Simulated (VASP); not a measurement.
# Ga23C3N22 (a cell with a defect) in VASP: relaxation of the atoms with PBE

Aim: the relaxation of the atoms of Ga23C3N22 (a cell with a defect) with PBE.

Program: VASP 6.6.1. These are calculated values, not measurements. Logs are shortened: lines on timing, memory, paths and dates and some standing lists are left out, and cuts for length are marked.

## Step 1: The crystal as given

The cell holds a defect, 48 atoms: a = 8.302 Å, b = 8.302 Å, c = 8.302 Å, α = 84.34°, β = 84.34°, γ = 84.34°.

## Step 2: Relaxation of the atoms, PBE, collinear spin, ferromagnetic start

Input file INCAR:

```
PREC = Normal
ENCUT = 450
EDIFF = 1E-6
ISMEAR = 0
SIGMA = 0.01
LREAL = Auto
LASPH = True
NELM = 150
ALGO = Normal
ISIF = 2
LWAVE = False
LCHARG = False
ISPIN = 2
MAGMOM = 0.2 0.2 0.2 0 0 0 0 0 0 0 0 0 0 0 0 0 0 0 0 0 0 0 0 0 0 0 0 0 0 0 0 0 0 0 0 0 0.2 0 0.2 0 0 0 0 0 0 0 0 0
LORBIT = 11
GGA = PE
IBRION = 2
NSW = 70
EDIFFG = -0.025
AMIX = 0.2
BMIX = 1E-4
AMIX_MAG = 0.8
BMIX_MAG = 1E-4
ICORELEVEL = 1
ISYM = 0
LUSENCCL = False
```

Input file KPOINTS:

```
Automatic mesh
0
Monkhorst-Pack
  2 2 2
```

Input file POSCAR:

```
Ga23C3N22
1.0
   -3.2177240000     -5.5732640000      5.2440550000
    6.4354500000      0.0000000000      5.2440550000
   -3.2177260000      5.5732640000      5.2440550000
C Ga N
3 23 22
Direct
    0.8466791900      0.5000140400      0.6641541900
    0.6345053700      0.4532673600      0.7877560900
    0.9611701800      0.2947036300      0.6185213800
    0.6663953300      0.3330618300      0.9997288300
    0.9997286700      0.6663951700      0.3330621700
    0.6663953300      0.8330618300      0.4997288300
    0.9997286700      0.1663951700      0.8330621700
    0.1663953300      0.3330618300      0.4997288300
    0.4997286700      0.6663951700      0.8330621700
    0.8330620000      0.9997285000      0.1663955000
    0.3330620000      0.4997285000      0.1663955000
    0.3330620000      0.9997285000      0.6663955000
    0.1663953300      0.8330618300      0.9997288300
    0.4997286700      0.1663951700      0.3330621700
    0.6663953300      0.4997288300      0.3330618300
    0.4997286700      0.3330621700      0.6663951700
    0.8330620000      0.6663955000      0.9997285000
    0.4997286700      0.8330621700      0.1663951700
    0.8330620000      0.1663955000      0.4997285000
    0.9997286700      0.3330621700      0.1663951700
    0.3330620000      0.6663955000      0.4997285000
    0.6663953300      0.9997288300      0.8330618300
    0.1663953300      0.4997288300      0.8330618300
    0.1663953300      0.9997288300      0.3330618300
    0.9997286700      0.8330621700      0.6663951700
    0.3330620000      0.1663955000      0.9997285000
    0.6252713300      0.2919378300      0.4586048300
    0.4586046700      0.1252711700      0.7919381700
    0.7919380000      0.4586045000      0.1252715000
    0.4586046700      0.6252711700      0.2919381700
    0.7919380000      0.9586045000      0.6252715000
    0.9586046700      0.1252711700      0.2919381700
    0.2919380000      0.4586045000      0.6252715000
    0.6252713300      0.7919378300      0.9586048300
    0.1252713300      0.2919378300      0.9586048300
    0.1252713300      0.7919378300      0.4586048300
    0.9548954100      0.6360276400      0.7930412600
    0.2919380000      0.9586045000      0.1252715000
    0.7954778400      0.6282400400      0.4582880000
    0.9586046700      0.7919381700      0.1252711700
    0.6252713300      0.9586048300      0.2919378300
    0.1252713300      0.4586048300      0.2919378300
    0.4586046700      0.7919381700      0.6252711700
    0.7919380000      0.1252715000      0.9586045000
    0.2919380000      0.6252715000      0.9586045000
    0.2919380000      0.1252715000      0.4586045000
    0.1252713300      0.9586048300      0.7919378300
    0.4586046700      0.2919381700      0.1252711700
```

Potentials or basis: VASP PAW PBE potentials, release 64 (C, Ga_d, N).

The run is started by

```console
> cat potpaw_PBE.64/C/POTCAR potpaw_PBE.64/Ga_d/POTCAR potpaw_PBE.64/N/POTCAR > POTCAR
> mpirun -np 1 vasp_std > vasp.out
```

OUTCAR:

```text
PREC = Normal
   ENCUT = 450
   EDIFF = 1E-6
   ISMEAR = 0
   LREAL = Auto
   LASPH = True
   NELM = 150
   ISIF = 2
   ISPIN = 2
   LORBIT = 11
   GGA = PE
   IBRION = 2
   NSW = 70
   EDIFFG = -0.025
   AMIX = 0.2
   AMIX_MAG = 0.8
   ISYM = 0

 ion  position               nearest neighbor table
   1  0.847  0.500  0.664-   3 1.92   2 2.00
   2  0.635  0.453  0.788-   4 1.96  16 1.98   1 2.00   9 2.04
   3  0.961  0.295  0.619-   1 1.92   8 1.92  19 1.97   7 2.02
   4  0.666  0.333  1.000-   2 1.96  44 1.97  48 1.97  29 1.98
   5  1.000  0.666  0.333-  39 1.94  42 1.97  40 1.97  36 1.98
   6  0.666  0.833  0.500-  39 1.96  43 1.97  41 1.97  31 1.98
   7  1.000  0.166  0.833-  47 1.97  44 1.97  35 1.98   3 2.02
[... 27 lines left out ...]
  35  0.125  0.292  0.959-  26 1.97  20 1.97  23 1.97   7 1.98
  36  0.125  0.792  0.459-  21 1.97  25 1.97  24 1.97   5 1.98
  37  0.955  0.636  0.793-  25 1.90  17 1.93  23 2.03
  38  0.292  0.959  0.125-  18 1.97  24 1.97  26 1.97  13 1.98
  39  0.795  0.628  0.458-   5 1.94   6 1.96  15 2.01
  40  0.959  0.792  0.125-  10 1.97  13 1.97   5 1.97  17 1.98
  41  0.625  0.959  0.292-  14 1.97  10 1.97   6 1.97  18 1.98
  42  0.125  0.459  0.292-   5 1.97  11 1.97   8 1.97  20 1.98
  43  0.459  0.792  0.625-  12 1.97   6 1.97   9 1.97  21 1.98
  44  0.792  0.125  0.959-   4 1.97   7 1.97  10 1.97  22 1.98
  45  0.292  0.625  0.959-  13 1.97   9 1.97  11 1.97  23 1.98
  46  0.292  0.125  0.459-   8 1.97  14 1.97  12 1.97  24 1.98
  47  0.125  0.959  0.792-   7 1.97  12 1.97  13 1.97  25 1.98
  48  0.459  0.292  0.125-  11 1.97   4 1.97  14 1.97  26 1.98

IMPORTANT INFORMATION: All symmetrisations will be switched off!
NOSYMM: (Re-)initialisation of all symmetry stuff for point group C_1.

----------------------------------------------------------------------------------------

                                     Primitive cell

  volume of cell :     564.2571

  direct lattice vectors                    reciprocal lattice vectors
    -3.217724000 -5.573264000  5.244055000    -0.051796430 -0.089714044  0.063564042
     6.435450000  0.000000000  5.244055000     0.103592859  0.000000019  0.063564042
    -3.217726000  5.573264000  5.244055000    -0.051796430  0.089714025  0.063564042

  length of vectors
     8.301513850  8.301513690  8.301514625     0.121539571  0.121539574  0.121539557

  position of ions in fractional coordinates (direct lattice)
     0.846679190  0.500014040  0.664154190
     0.634505370  0.453267360  0.787756090
     0.961170180  0.294703630  0.618521380
     0.666395330  0.333061830  0.999728830
     0.999728670  0.666395170  0.333062170
     0.666395330  0.833061830  0.499728830
[... 40 lines left out ...]
     0.125271330  0.958604830  0.791937830
     0.458604670  0.291938170  0.125271170

  ion indices of the primitive-cell ions
   primitive index   ion index
                 1           1
                 2           2
                 3           3
                 4           4
                 5           5
                 6           6
[... 40 lines left out ...]
                47          47
                48          48

----------------------------------------------------------------------------------------

 KPOINTS: Automatic mesh

Automatic generation of k-mesh.
 Grid dimensions read from file:
 generate k-points for:    2    2    2

 Generating k-lattice:

  Cartesian coordinates                     Fractional coordinates (reciprocal lattice)
    -0.025898215 -0.044857022  0.031782021     0.500000000  0.000000000  0.000000000
     0.051796430  0.000000009  0.031782021     0.000000000  0.500000000  0.000000000
    -0.025898215  0.044857013  0.031782021     0.000000000  0.000000000  0.500000000

  Length of vectors
     0.060769785  0.060769787  0.060769779

  Shift w.r.t. Gamma in fractional coordinates (k-lattice)
     0.500000000  0.500000000  0.500000000

 Subroutine IBZKPT returns following result:
 ===========================================

 Found      4 irreducible k-points:

 Following reciprocal coordinates:
[... 29 lines left out ...]
   ISIF   =      2    stress and relaxation
   ISYM   =      0    0-nonsym 1-usesym 2-fastsym
   POTIM  = 0.5000    time-step for ionic-motion
   TEBEG  =    0.0;   TEEND  =   0.0 temperature during run
   PSTRESS=    0.0 pullay stress
   NELECT =     421.0000    total number of electrons
   NUPDOWN=      -1.0000    fix difference up-down
   EMIN   =  10.00;   EMAX   =-10.00  energy-range for DOS
   EFERMI =   0.00;   METHOD = LEGACY
   ISMEAR =     0;   SIGMA  =   0.01  broadening in eV -4-tet -1-fermi 0-gaus
   EFERMI_NEDOS =   21; number of points for ismear=-14 and -15
   IALGO  =     38    algorithm
   IMIX   =      4    mixing-type and parameters
     AMIX     =   0.20;   BMIX     =  0.00
     AMIX_MAG =   0.80;   BMIX_MAG =  0.00
  volume/ion in A,a.u.               =      11.76        79.33
  Fermi-wavevector in a.u.,A,eV,Ry     =   1.484829  2.805920 29.997009  2.204718
  Thomas-Fermi vector in A             =   2.598317
   LORBIT       =     11    0 simple, 1 ext, 2 COOP (PROOUT), +10 PAW based schemes
   GGA     = PE    functional components
   LHFCALC =     F    Hartree Fock is set to
   AEXX    =    0.0000 exact exchange contribution
   IVDW    =     0    specifies the selected vdW correction
   LEPSILON=     F    determine dielectric tensor
   LRPA    =     F    only Hartree local field effects (RPA)
 conjugate gradient relaxation of ions
 spin polarized calculation
 Gauss-broadening in eV      SIGMA  =   0.01
  energy-cutoff  :      450.00
  volume of cell :      564.26
 maximum number of plane-waves:     12242
   NGX = 29   NGY = 29   NGZ = 29

--------------------------------------- Ionic step        1  -------------------------------------------

 number of electron     421.0000765 magnetization       1.0000005

 Free energy of the ion-electron system (eV)
  ---------------------------------------------------
  ext. energy  EPLUGINS =         0.00000000
  ---------------------------------------------------
  free energy    TOTEN  =      -288.56732935 eV

  energy without entropy =     -288.56615137  energy(sigma->0) =     -288.56674036

------------------------ aborting loop because EDIFF is reached ----------------------------------------

  FORCE on cell =-STRESS in cart. coord.  units (eV):
  Direction    XX          YY          ZZ          XY          YZ          ZX
  --------------------------------------------------------------------------------------
  -------------------------------------------------------------------------------------
  Total       -9.5857642     -6.8099324     -6.0729068     -2.0139456     -0.5555388     -0.8464288
  in kB      -27.2182560    -19.3364326    -17.2436885     -5.7184890     -1.5774223     -2.4033887
  external PRESSURE =     -21.2661257 kB  Pullay stress =       0.0000000 kB
[... 227 lines left out ...]
  FREE ENERGIE OF THE ION-ELECTRON SYSTEM (eV)
  ---------------------------------------------------
  free  energy   TOTEN  =      -291.0531032938 eV

  energy  without entropy=     -291.0531032938  energy(sigma->0) =     -291.05310329

[... ionic steps 4 to 16 ...]

--------------------------------------- Ionic step       17  -------------------------------------------

 number of electron     421.0000185 magnetization       0.9999999

------------------------ aborting loop because EDIFF is reached ----------------------------------------
[... 159 lines left out ...]
--------------------------------------- Ionic step       19  -------------------------------------------

 number of electron     421.0000181 magnetization       0.9999999

 Free energy of the ion-electron system (eV)
  ---------------------------------------------------
  ext. energy  EPLUGINS =         0.00000000
  ---------------------------------------------------
  free energy    TOTEN  =      -291.94823222 eV

  energy without entropy =     -291.94823222  energy(sigma->0) =     -291.94823222

 the core state eigenenergies are
   1-  1s   -262.4275
   2-  1s   -259.5002
   3-  1s   -259.4649
   4-  1s -10217.4680  2s  -1250.8622  2p  -1087.3216  3s   -137.0849  3p    -87.8267

   5-  1s -10217.6646  2s  -1251.0461  2p  -1087.5056  3s   -137.3204  3p    -88.0647
[... 63 lines left out ...]
  47-  1s   -370.5838
  48-  1s   -370.4428

 E-fermi :   5.1092     XC(G=0): -11.4610

 val. band max:        5.0655180567   @ k =   0.2500   0.2500   0.2500
 cond. band min:       5.3708194829   @ k =  -0.2500   0.2500   0.2500
 fundamental gap:      0.3053014262
 Fermi energy:         5.1092483651

 spin component 1

 k-point     1 :       0.2500    0.2500    0.2500
  band No.  band energies     occupation
      1     -11.3432      1.00000
      2     -10.5251      1.00000
      3     -10.2749      1.00000
      4     -10.1807      1.00000
      5     -10.1544      1.00000
      6     -10.1033      1.00000
[... 889 lines left out ...]
    221       9.8862      0.00000
    222       9.9569      0.00000
 Fermi energy:         5.1092483651

 spin component 2

 k-point     1 :       0.2500    0.2500    0.2500
  band No.  band energies     occupation
      1     -11.3167      1.00000
      2     -10.5093      1.00000
      3     -10.2517      1.00000
      4     -10.1643      1.00000
      5     -10.1443      1.00000
      6     -10.0820      1.00000
[... 889 lines left out ...]
    221       9.9099      0.00000
    222       9.9785      0.00000
 [bands above 222 left out]

------------------------ aborting loop because EDIFF is reached ----------------------------------------

  FORCE on cell =-STRESS in cart. coord.  units (eV):
  Direction    XX          YY          ZZ          XY          YZ          ZX
  --------------------------------------------------------------------------------------
  -------------------------------------------------------------------------------------
  Total      -14.7823943    -15.3382011    -12.8579717     -0.3638748      0.2467416     -0.7009363
  in kB      -41.9738047    -43.5519876    -36.5095112     -1.0332028      0.7006094     -1.9902705
  external PRESSURE =     -40.6784345 kB  Pullay stress =       0.0000000 kB
[... 63 lines left out ...]
  FREE ENERGIE OF THE ION-ELECTRON SYSTEM (eV)
  ---------------------------------------------------
  free  energy   TOTEN  =      -291.9482322157 eV

  energy  without entropy=     -291.9482322157  energy(sigma->0) =     -291.94823222

 reached required accuracy - stopping structural energy minimisation

 total charge

# of ion       s       p       d       tot
------------------------------------------
    1        0.803   1.456   0.000   2.258
    2        0.841   1.513   0.000   2.354
    3        0.840   1.515   0.000   2.356
    4        0.801   0.846  10.125  11.773
    5        0.784   0.827  10.142  11.753
    6        0.784   0.833  10.144  11.762
[... 40 lines left out ...]
   47        1.233   2.449   0.000   3.682
   48        1.232   2.470   0.000   3.702
--------------------------------------------------
tot         47.729  78.262 233.373 359.365

 magnetization (x)

# of ion       s       p       d       tot
------------------------------------------
    1       -0.002  -0.001   0.000  -0.003
    2        0.010   0.139   0.000   0.150
    3        0.010   0.135   0.000   0.145
    4       -0.001   0.003   0.005   0.007
    5       -0.000  -0.000   0.000  -0.000
    6       -0.000   0.000   0.001   0.001
[... 40 lines left out ...]
   47       -0.000   0.003   0.000   0.003
   48       -0.000   0.002   0.000   0.002
--------------------------------------------------
tot          0.034   0.609   0.056   0.699
```

It took 2 h on 1 × NVIDIA H100 80GB with 1 thread of AMD EPYC 7R13 (Zen 3), shared host; peak memory 1.7 GiB.

What came out:

```
Free energy                                           : -291.9482 eV
Energy gained by relaxing                             : 70.4 meV/atom
Ionic steps                                           : 19
Largest force after relaxing                          : 0.013 eV/Å
Net moment                                            : 1.00 μB per cell
Site moments                                          : C -0.00, +0.15, +0.14; Ga +0.01, -0.00, +0.00, +0.06; N +0.01, +0.00, +0.03, +0.02 μB
Valence electrons inside the program's atomic spheres : C 2.26, 2.35, 2.36; Ga 11.77, 11.75, 11.76, 11.80, 11.78, 11.79, 11.74, 11.81, 11.82; N 3.74, 3.71, 3.72, 3.65, 3.70, 3.66, 3.68
```

Forces in eV/Å, atoms in the order of the input:
```
C   -0.004  0.011  0.004
C    0.004 -0.001  0.007
C    0.003  0.003  0.005
Ga  -0.003 -0.002 -0.005
Ga   0.000 -0.001  0.000
Ga  -0.004  0.005 -0.003
Ga   0.004  0.007 -0.002
Ga   0.003 -0.002 -0.006
Ga  -0.006 -0.001  0.000
Ga   0.003 -0.001  0.003
Ga  -0.001 -0.003  0.000
Ga  -0.003 -0.002  0.001
Ga   0.002  0.001 -0.002
Ga   0.003 -0.002  0.013
Ga   0.001 -0.001  0.002
Ga   0.002 -0.005  0.007
Ga   0.004 -0.001 -0.002
Ga  -0.001  0.005 -0.007
Ga   0.003  0.000  0.003
Ga  -0.009  0.004  0.001
Ga   0.001 -0.006  0.001
Ga  -0.001  0.006  0.002
Ga   0.006  0.002 -0.001
Ga   0.005 -0.005 -0.001
Ga   0.001  0.001  0.000
Ga  -0.004 -0.006 -0.002
N    0.004 -0.003 -0.001
N    0.000 -0.002  0.002
N   -0.001 -0.010  0.003
N   -0.003 -0.003 -0.002
N    0.001  0.003 -0.001
N   -0.002 -0.001  0.001
N   -0.004  0.002  0.006
N   -0.002 -0.004  0.000
N    0.004 -0.001  0.000
N   -0.003  0.001 -0.004
N    0.003 -0.002 -0.006
N   -0.001 -0.003 -0.001
N   -0.001  0.005  0.004
N    0.004  0.007 -0.005
N   -0.002  0.007  0.000
N   -0.002  0.002 -0.004
N   -0.001  0.000 -0.003
N   -0.002  0.004 -0.002
N   -0.001  0.004 -0.002
N    0.000 -0.006  0.002
N    0.002 -0.004 -0.005
N   -0.003 -0.001  0.000
```

The path:
```tsv
step	energy change (eV)	largest force (eV/Å)	pressure (GPa)
1	0.0000	3.9431	-2.13
2	-1.9189	2.9009	-3.28
3	-2.4858	1.7204	-3.16
4	-2.5142	1.5400	-3.32
5	-2.9142	2.7467	-3.33
6	-3.0132	1.8060	-3.45
7	-3.2680	0.6009	-4.04
8	-3.2743	0.5450	-4.00
9	-3.3464	0.2745	-4.04
10	-3.3477	0.2891	-4.04
11	-3.3695	0.1588	-4.05
12	-3.3695	0.1627	-4.05
13	-3.3764	0.0729	-4.06
14	-3.3768	0.0718	-4.07
15	-3.3798	0.0477	-4.06
16	-3.3798	0.0562	-4.06
17	-3.3806	0.0318	-4.07
18	-3.3806	0.0302	-4.07
19	-3.3809	0.0132	-4.07
```

Final structure:
```
C Ga N
1.0
    -3.21772   -5.57326    5.24406
     6.43545    0.00000    5.24406
    -3.21773    5.57326    5.24406
C Ga N
3 23 22
Direct
  0.83462 0.50365 0.66472
  0.67079 0.46347 0.76620
  0.93012 0.33403 0.63480
  0.67647 0.33771 0.99358
  0.00038 0.65936 0.33902
  0.66889 0.82982 0.50810
  0.99311 0.17615 0.83145
  0.16422 0.33855 0.50216
  0.50411 0.66594 0.82753
  0.83351 0.99590 0.16950
  0.33737 0.49857 0.16328
  0.33018 0.00303 0.66674
  0.16576 0.83342 0.99929
  0.49827 0.16375 0.32895
  0.66951 0.49582 0.34223
  0.51108 0.33740 0.66275
  0.82981 0.66055 0.99398
  0.50064 0.83097 0.16706
  0.83073 0.17836 0.50203
  0.00208 0.33136 0.16862
  0.33382 0.66714 0.49910
  0.66671 0.00230 0.83396
  0.16078 0.49564 0.82718
  0.16450 0.99992 0.33307
  0.99508 0.83064 0.66282
  0.33489 0.16753 0.99726
  0.61977 0.28753 0.45157
  0.45953 0.12834 0.78949
  0.79526 0.45990 0.13284
  0.46278 0.62366 0.29319
  0.79230 0.96387 0.62543
  0.95721 0.12461 0.29452
  0.29660 0.45886 0.62529
  0.62435 0.79232 0.95775
  0.12606 0.29149 0.96097
  0.12559 0.79122 0.45744
  0.94006 0.60932 0.77021
  0.29267 0.95857 0.12494
  0.80076 0.60747 0.49513
  0.95729 0.78414 0.12629
  0.62668 0.95105 0.29640
  0.13005 0.45768 0.29077
  0.45655 0.79499 0.62462
  0.79230 0.12147 0.96451
  0.29192 0.62338 0.95255
  0.28666 0.12786 0.45887
  0.11915 0.96001 0.79082
  0.46428 0.29268 0.11861
```

Levels at points of the mesh, in eV from the valence-band top:
Spin up:
```
           k point  band 207  band 208  band 209  band 210  band 211  band 212  band 213  band 214  band 215  band 216
(0.25, 0.25, 0.25)     -0.62     -0.54     -0.40     -0.19      0.00      2.78      3.45      3.75      3.92      4.04
```
Spin down:
```
           k point  band 206  band 207  band 208  band 209  band 210  band 211  band 212  band 213  band 214  band 215
(0.25, 0.25, 0.25)     -0.76     -0.52     -0.46     -0.31     -0.09      0.39      2.81      3.47      3.76      3.94
```

Core levels (eV, on the scale of the bands):
```tsv
atom	levels
1 C	1s -262.4
2 C	1s -259.5
3 C	1s -259.5
4 Ga	1s -10217.5, 2s -1250.9, 2p -1087.3, 3s -137.1, 3p -87.8
5 Ga	1s -10217.7, 2s -1251.0, 2p -1087.5, 3s -137.3, 3p -88.1
6 Ga	1s -10217.6, 2s -1251.0, 2p -1087.5, 3s -137.3, 3p -88.0
```

Caveat: the cutoff is under 1.25 times the usual one of these potentials, so pressure, stress and relaxed cells hold a basis-set (Pulay) error.
